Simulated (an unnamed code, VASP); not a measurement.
# CuAgOF in two plane-wave programs

One calculation is typed for both programs; each brings its own data sets and cutoff. How far apart do they land? The cell is invented: As first built, before any earlier steps moved the atoms: it takes the LiCuOF structure with some of its atoms replaced by other elements, volume scaled by an estimate. It may not be a known or stable phase. The cell comes out of the VASP series on this material, whose earlier steps may have relaxed, scaled or displaced it; both programs get it as it stands.

Method: plane waves, with VASP 6.6.1 beside it; electric field gradients at PBE and single point at PBE, in the unnamed code.

## 1. Set-up

The structure is tetragonal, space group P4/mmm (No. 123). Conventional cell: a = 3.253 Å, b = 3.253 Å, c = 4.677 Å, α = 90.00°, β = 90.00°, γ = 90.00°. Nearest to Ag lie 4 F at 2.30 Å and 2 O at 2.34 Å. Nearest to Cu lie 4 O at 2.30 Å and 2 F at 2.34 Å. F has 4 Ag at 2.30 Å and 2 Cu at 2.34 Å nearest. Nearest to O lie 4 Cu at 2.30 Å and 2 Ag at 2.34 Å. As first built, before any earlier steps moved the atoms: sites of the LiCuOF structure (space group 123) filled with other elements, volume scaled by an estimate. Farther neighbours and most contacts between anions are not listed.

Structure file:

```cif
data_structure
_symmetry_space_group_name_H-M 'P 1'
_symmetry_Int_Tables_number 1
_cell_length_a 3.2526
_cell_length_b 3.2526
_cell_length_c 4.6771
_cell_angle_alpha 90.000
_cell_angle_beta 90.000
_cell_angle_gamma 90.000
_cell_volume 49.48
loop_
_atom_site_label
_atom_site_type_symbol
_atom_site_fract_x
_atom_site_fract_y
_atom_site_fract_z
_atom_site_occupancy
Ag1 Ag 0.50000 0.50000 0.50000 1
Cu2 Cu 0.00000 0.00000 0.00000 1
F3 F 0.00000 0.00000 0.50000 1
O4 O 0.50000 0.50000 0.00000 1
```

## 2. VASP: electric field gradients, PBE

Field gradients test the density near the nuclei, where the PAW reconstruction matters most.

Lines of VASP's logs that name or quote its potential files are left out.

File INCAR:

```
SYSTEM = CuAgOF
PREC = Accurate
ENCUT = 520
EDIFF = 1E-07
NELM = 100
ISMEAR = 0
SIGMA = 0.05
LREAL = .FALSE.
ALGO = Normal
GGA = PE
NBANDS = 23
LORBIT = 11
LWAVE = .FALSE.
LCHARG = .FALSE.
KPAR = 2
LEFG = .TRUE.
LASPH = .TRUE.
```

File POSCAR:

```
CuAgOF
1.0
    3.2526161501      0.0000000000      0.0000000000
    0.0000000000      3.2526161501      0.0000000000
    0.0000000000      0.0000000000      4.6770524075
Ag Cu F O
1 1 1 1
Direct
    0.5000000000      0.5000000000      0.5000000000
    0.0000000000      0.0000000000      0.0000000000
    0.0000000000      0.0000000000      0.5000000000
    0.5000000000      0.5000000000      0.0000000000
```

File KPOINTS:

```
Automatic mesh
0
Gamma
7 7 5
0 0 0
```

Potentials, in the order of the species: Ag, Cu, F and O (PBE family, release 64).

Launch:

```
$ mpirun -np 2 vasp_std
```

Numbers of over 12 decimals in the logs are rounded to 6 here.

Output:

```text
[banner, memory and clock lines left out]
running    2 mpi-ranks, on    1 nodes
 distrk:  each k-point on    1 cores,    2 groups
 distr:  one band on    1 cores,    1 groups

 POSCAR found type information on POSCAR AgCuF O
 POSCAR found :  4 types and       4 ions
 LDA part: xc-table for (Slater+PW92), standard interpolation
 POSCAR, INCAR and KPOINTS ok, starting setup
 FFT: planning ... GRIDC
 FFT: planning ... GRID_SOFT
 FFT: planning ... GRID
 WAVECAR not read
 entering main loop
       N       E                     dE             d eps       ncg     rms          rms(c)
DAV:   1     0.318268237754E+03    0.31827E+03   -0.17673E+04  1412   0.193E+03
DAV:   2     0.119278154112E+02   -0.30634E+03   -0.28877E+03  1464   0.431E+02
DAV:   3    -0.179623638596E+02   -0.29890E+02   -0.28710E+02  1721   0.139E+02
DAV:   4    -0.188191438758E+02   -0.85678E+00   -0.85492E+00  1495   0.238E+01
DAV:   5    -0.188388644361E+02   -0.19721E-01   -0.19718E-01  1777   0.356E+00    0.160E+01
DAV:   6    -0.204058418565E+02   -0.15670E+01   -0.37557E+01  1726   0.112E+02    0.140E+01
DAV:   7    -0.152427191566E+02    0.51631E+01   -0.10798E+01  1837   0.986E+01    0.721E+00
DAV:   8    -0.150730826038E+02    0.16964E+00   -0.20830E+00  2111   0.377E+01    0.508E+00
DAV:   9    -0.156557831903E+02   -0.58270E+00   -0.30812E+00  1946   0.404E+01    0.586E+00
DAV:  10    -0.152954932407E+02    0.36029E+00   -0.31773E+00  1739   0.714E+01    0.515E+00
DAV:  11    -0.150935656252E+02    0.20193E+00   -0.91937E-01  1831   0.232E+01    0.200E+00
DAV:  12    -0.150530195746E+02    0.40546E-01   -0.49010E-02  2099   0.392E+00    0.146E+00
DAV:  13    -0.150419935241E+02    0.11026E-01   -0.75466E-03  2059   0.177E+00    0.118E+00
DAV:  14    -0.150379468828E+02    0.40466E-02   -0.13140E-03  2166   0.766E-01    0.105E+00
[...]
DAV:  18    -0.150276867730E+02    0.16282E-03   -0.22400E-04  2097   0.200E-01    0.168E-01
DAV:  19    -0.150276573247E+02    0.29448E-04   -0.12902E-05  2091   0.409E-02    0.146E-01
DAV:  20    -0.150275781570E+02    0.79168E-04   -0.55361E-04  1937   0.352E-01    0.522E-02
DAV:  21    -0.150275627780E+02    0.15379E-04   -0.98933E-05  2070   0.121E-01    0.264E-02
DAV:  22    -0.150275594057E+02    0.33723E-05   -0.25873E-05  2051   0.590E-02    0.166E-02
DAV:  23    -0.150275576997E+02    0.17060E-05   -0.58068E-06  2061   0.311E-02    0.404E-03
DAV:  24    -0.150275574744E+02    0.22526E-06   -0.30493E-07  1265   0.584E-03    0.105E-03
DAV:  25    -0.150275574982E+02   -0.23772E-07   -0.14836E-07   806   0.460E-03
ion   1
     0.0000000     0.0000000    -0.0000000    -6.1654834     0.0000000     0.0000000
     0.0000553     0.0000000    -0.0000000    -6.1654834     0.0000000     0.0000000
     0.0000762     0.0000000    -0.0000000    -6.1654833     0.0000000     0.0000000
     0.0001049     0.0000000    -0.0000000    -6.1654832     0.0000000     0.0000000
     0.0001445     0.0000000    -0.0000000    -6.1654830     0.0000000     0.0000000

     0.0000000     0.0000000    -0.0000000   -50.2267195     0.0000000     0.0000000
     0.0000553     0.0000000    -0.0000000   -50.2312838     0.0000000     0.0000000
     0.0000762     0.0000000    -0.0000000   -50.2337931     0.0000000     0.0000000
     0.0001049     0.0000000    -0.0000000   -50.2378348     0.0000000     0.0000000
     0.0001445     0.0000000    -0.0000000   -50.2443191     0.0000000     0.0000000

ion   2
     0.0000000     0.0000000     0.0000000    14.6845931     0.0000000     0.0000000
     0.0000464     0.0000000     0.0000000    14.6845929     0.0000000     0.0000000
     0.0000639     0.0000000     0.0000000    14.6845928     0.0000000     0.0000000
     0.0000880     0.0000000     0.0000000    14.6845925     0.0000000     0.0000000
     0.0001211     0.0000000     0.0000000    14.6845919     0.0000000     0.0000000

     0.0000000    -0.0000000    -0.0000000    69.6258547    -0.0000000     0.0000000
     0.0000464    -0.0000000    -0.0000000    69.6267182    -0.0000000     0.0000000
     0.0000639    -0.0000000    -0.0000000    69.6272509    -0.0000000     0.0000000
     0.0000880    -0.0000000    -0.0000000    69.6281438    -0.0000000     0.0000000
     0.0001211    -0.0000000    -0.0000000    69.6296329    -0.0000000     0.0000000

ion   3
     0.0000000    -0.0000000     0.0000000     2.0800045     0.0000000     0.0000000
     0.0000310    -0.0000000     0.0000000     2.0800044     0.0000000     0.0000000
     0.0000427    -0.0000000     0.0000000     2.0800044     0.0000000     0.0000000
     0.0000588    -0.0000000     0.0000000     2.0800044     0.0000000     0.0000000
     0.0000810    -0.0000000     0.0000000     2.0800043     0.0000000     0.0000000

     0.0000000    -0.0000000     0.0000000     8.2632319     0.0000000     0.0000000
     0.0000310    -0.0000000     0.0000000     8.2632287     0.0000000     0.0000000
     0.0000427    -0.0000000     0.0000000     8.2632266     0.0000000     0.0000000
     0.0000588    -0.0000000     0.0000000     8.2632230     0.0000000     0.0000000
     0.0000810    -0.0000000     0.0000000     8.2632171     0.0000000     0.0000000

ion   4
     0.0000000    -0.0000000    -0.0000000    -3.0740041     0.0000000     0.0000000
     0.0000293    -0.0000000    -0.0000000    -3.0740041     0.0000000     0.0000000
     0.0000403    -0.0000000    -0.0000000    -3.0740041     0.0000000     0.0000000
     0.0000555    -0.0000000    -0.0000000    -3.0740040     0.0000000     0.0000000
     0.0000765    -0.0000000    -0.0000000    -3.0740040     0.0000000     0.0000000

     0.0000000    -0.0000000    -0.0000000    -8.6180720     0.0000000     0.0000000
     0.0000293    -0.0000000    -0.0000000    -8.6180699     0.0000000     0.0000000
     0.0000403    -0.0000000    -0.0000000    -8.6180685     0.0000000     0.0000000
     0.0000555    -0.0000000    -0.0000000    -8.6180662     0.0000000     0.0000000
     0.0000765    -0.0000000    -0.0000000    -8.6180621     0.0000000     0.0000000

   1 F= -.15027557E+02 E0= -.15024420E+02  d E =-.627424E-02
```

From OUTCAR (step 2):

```text
ion  position               nearest neighbor table
   1  0.500  0.500  0.500-   3 2.30   3 2.30   3 2.30   3 2.30   4 2.34   4 2.34
   2  0.000  0.000  0.000-   4 2.30   4 2.30   4 2.30   4 2.30   3 2.34   3 2.34
   3  0.000  0.000  0.500-   1 2.30   1 2.30   1 2.30   1 2.30   2 2.34   2 2.34
   4  0.500  0.500  0.000-   2 2.30   2 2.30   2 2.30   2 2.30   1 2.34   1 2.34

  LATTYP: Found a simple tetragonal cell.
 ALAT       =     3.2526161501
 C/A-ratio  =     1.4379355545

 Subroutine GETGRP returns: Found 16 space group operations
 (whereof 16 operations were pure point group operations)

The static configuration has the point symmetry D_4h.

 Found     30 irreducible k-points:

   k-points           NKPTS =     30   k-points in BZ     NKDIM =     30   number of bands    NBANDS=     23

   dimension x,y,z NGX =    24 NGY =   24 NGZ =   36
   dimension x,y,z NGXF=    48 NGYF=   48 NGZF=   72

   ENCUT  =  520.0 eV  38.22 Ry    6.18 a.u.   6.05  6.05  8.70*2*pi/ulx,y,z

   NELECT =      35.0000    total number of electrons

 k-points in reciprocal lattice and weights: Automatic mesh
   0.00000000  0.00000000  0.00000000       0.004
   0.14285714  0.00000000  0.00000000       0.016
   0.28571429  0.00000000  0.00000000       0.016
   0.42857143  0.00000000  0.00000000       0.016
   0.14285714  0.14285714  0.00000000       0.016
   0.28571429  0.14285714  0.00000000       0.033
   0.42857143  0.14285714  0.00000000       0.033
   0.28571429  0.28571429  0.00000000       0.016
   0.42857143  0.28571429  0.00000000       0.033
[...]
0.42857143  0.28571429  0.40000000       0.065
   0.42857143  0.42857143  0.40000000       0.033

 average (electrostatic) potential at core
       1 -72.8895       2 -65.3900       3 -75.2493       4 -70.6107

 E-fermi :   4.6225

 k-point     1 :       0.0000    0.0000    0.0000
  band No.  band energies     occupation
    ...
     15       3.2923      2.00000
     16       3.4712      2.00000
     17       3.5655      2.00000
     18       3.5655      2.00000
     19       4.3661      2.00000
     20       9.5647      0.00000
     21      12.4157      0.00000
     22      16.8002      0.00000
     23      18.1863      0.00000

 k-point     2 :       0.1429    0.0000    0.0000
  band No.  band energies     occupation
    ...
     14       3.0627      2.00000
     15       3.5413      2.00000
     16       3.5522      2.00000
     17       3.6230      2.00000
     18       3.8084      2.00000
     19       5.2096      0.00000
     20       9.9929      0.00000
     21      12.5303      0.00000
     22      15.2418      0.00000
     23      18.0579      0.00000

 k-point     3 :       0.2857    0.0000    0.0000
  band No.  band energies     occupation
    ...
     14       3.5201      2.00000
     15       3.6105      2.00000
     16       3.6656      2.00000
     17       3.7499      2.00000
     18       4.5528      1.95139
     19       6.7473      0.00000
     20      11.0116      0.00000
     21      12.9058      0.00000
     22      13.1054      0.00000
     23      16.7452      0.00000

  Total        0.0450466      0.0450466     -0.0301500      0.0000000      0.0000000      0.0000000
  in kB        1.4585963      1.4585963     -0.9762488      0.0000000      0.0000000      0.0000000
  external PRESSURE =       0.6469813 kB  Pullay stress =       0.0000000 kB

  energy-cutoff  :      520.00
  volume of cell :       49.48
      direct lattice vectors                 reciprocal lattice vectors
     3.252616150  0.000000000  0.000000000     0.307444824  0.000000000  0.000000000
     0.000000000  3.252616150  0.000000000     0.000000000  0.307444824  0.000000000
     0.000000000  0.000000000  4.677052407     0.000000000  0.000000000  0.213809877

 POSITION                                       TOTAL-FORCE (eV/Angst)
 -----------------------------------------------------------------------------------
      1.62631      1.62631      2.33853         0.000000      0.000000      0.000000
      0.00000      0.00000      0.00000         0.000000      0.000000      0.000000
      0.00000      0.00000      2.33853         0.000000      0.000000      0.000000
      1.62631      1.62631      0.00000         0.000000      0.000000      0.000000
 -----------------------------------------------------------------------------------
    total drift:                                0.000000     -0.000000     -0.000000

  FREE ENERGIE OF THE ION-ELECTRON SYSTEM (eV)
  ---------------------------------------------------
  free  energy   TOTEN  =       -15.0275574982 eV

  energy  without entropy=      -15.0212832535  energy(sigma->0) =      -15.02442038

 Electric field gradients after diagonalization (V/A^2)
 (convention: |V_zz| > |V_xx| > |V_yy|)
----------------------------------------------------------------------
 ion       V_xx      V_yy      V_zz     asymmetry (V_yy - V_xx)/ V_zz
----------------------------------------------------------------------
   1     -31.238   -31.238    62.475       0.000
   2      43.515    43.515   -87.029       0.000
   3       5.565     5.565   -11.130       0.000
   4      -5.579    -5.579    11.158       0.000
----------------------------------------------------------------------

 total charge
# of ion       s       p       d       tot
------------------------------------------
    1        0.232   0.208   9.284   9.724
    2        0.236   0.171   9.228   9.636
    3        1.754   4.302   0.000   6.057
    4        1.577   3.249   0.000   4.825
--------------------------------------------------
tot          3.799   7.930  18.512  30.242

[... 3 further parts left out ...]
```

This run has no spin polarisation, although Cu can carry a moment. Its electron count is odd, so without a moment it is a metal by construction. The k-mesh is coarse for a metal. Oxides and halides of Cu are often magnetic insulators, and a metal at this level, without U or exact exchange, may be an artefact.

(Part 1 of 2 ends here.)

[Lines on the potential files, build, host, timing and source positions are cut from VASP's logs without a mark.]

[Logs are printed without paths, hosts, clocks, repeated set-up lines and the standing remarks that a program may print on its own settings, such as how far it seeks lower states.]

[Hosts, paths, dates, database ids (printed as entryN), source tags and the programs' standing remarks are cut or masked in the printed files.]
